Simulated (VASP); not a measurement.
# TiSi2: electronic free energy of the static lattice less the lowest against volume, fitted and tested on a withheld row

System: TiSi2, 2 Ti and 4 Si in the cell, space group Fddd. From the study “TiSi2 with rev-vdW-DF2: from relaxation to properties”.

Method: rev-vdW-DF2; plane waves and PAW (Ti_sv, Si) (VASP 6.6.1). Settings shared by all rows: PAW datasets (Ti_sv, Si), PAW release PBE 64, 6×6×6 k-mesh, ENCUT 400 eV, ISMEAR 0, SIGMA 0.05 eV. The k-sampling is coarse for a metal, so the Fermi level, pressures and the shape of the cell carry errors. No search among competing phases was made, and a listed structure need not be the one stable at ambient conditions. All values are for a static lattice at zero temperature.

Each row is one run; the cell is scaled evenly and the fractional positions agree within 0.0002.

Results; the value marked ? is withheld:

| volume (Å³/atom) | electronic free energy of the static lattice less the lowest (meV/atom) |
| --- | --- |
| 13.249 | 27.17 |
| 13.531 | 12.04 |
| 13.813 | ? |
| 14.095 | 0.00 |
| 14.377 | 1.89 |
| 14.659 | 8.36 |
| 14.94 | 18.94 |

**Question.** What electronic free energy of the static lattice less the lowest should the row at volume = 13.813 Å³/atom hold? Fit a suitable law to the other rows.

**Law.** Energy against volume follows the Birch–Murnaghan form, which is a polynomial in the Eulerian strain: third order, a cubic in t = (V/14.095)^(−2/3) − 1. In symbols, E = c0 + c1 t + c2 t² + c3 t³, with electronic free energy of the static lattice less the lowest in meV/atom.

**Fit.** Least squares on 6 rows gives c0 = -0.0037764, c1 = 42.383, c2 = 14239.5 and c3 = 1525.91.

| volume (Å³/atom) | t | computed | fit | computed − fit |
| --- | --- | --- | --- | --- |
| 13.249 | 0.042129 | 27.17 | 27.168 | 0.002 |
| 13.531 | 0.027598 | 12.04 | 12.044 | -0.004 |
| 14.095 | 0 | 0.00 | -0.004 | 0.004 |
| 14.377 | -0.01312 | 1.89 | 1.888 | 0.002 |
| 14.659 | -0.025817 | 8.36 | 8.367 | -0.007 |
| 14.94 | -0.038071 | 18.94 | 18.937 | 0.003 |

The slope vanishes at t = -0.001489, so the minimum lies at V = 14.095 × (1 + t)^(−3/2) = 14.13 Å³/atom. There B = V d²E/dV² = (4/9)(1 + t)² (d²E/dt²) / V = 143 GPa.

Shape and fractional positions are held, so this modulus can lie above that of a cell free to relax.

**Prediction.** At volume = 13.813 Å³/atom, t = 0.013564, so the law predicts 3.195 meV/atom. The computed value is 3.18 meV/atom, 0.015 below the prediction. The row lies between fitted rows, so this is an interpolation. The miss is 3.9 times the rms residual of the fit, 0.004.

Measured cost of this study's runs, whether or not they are used above (VASP, SCF, rev-vdW-DF2, TiSi2, 6 atoms, k-mesh 6×6×6, cutoff 400 eV): 7 runs, 2 to 2.4 min each, on 4 MPI ranks of Intel Xeon Platinum 8259CL at 2.50GHz (Skylake/Cascade Lake), shared host.

[Hosts, paths, dates, database ids (printed as entryN), source tags and the programs' standing remarks are cut or masked in the printed files.]

[A measured line is paired with the nearest computed mode of its activity, which favours agreement.]

[In band tables of VASP the shares of atoms and orbitals are scaled to a sum of 1 inside the atoms' spheres.]
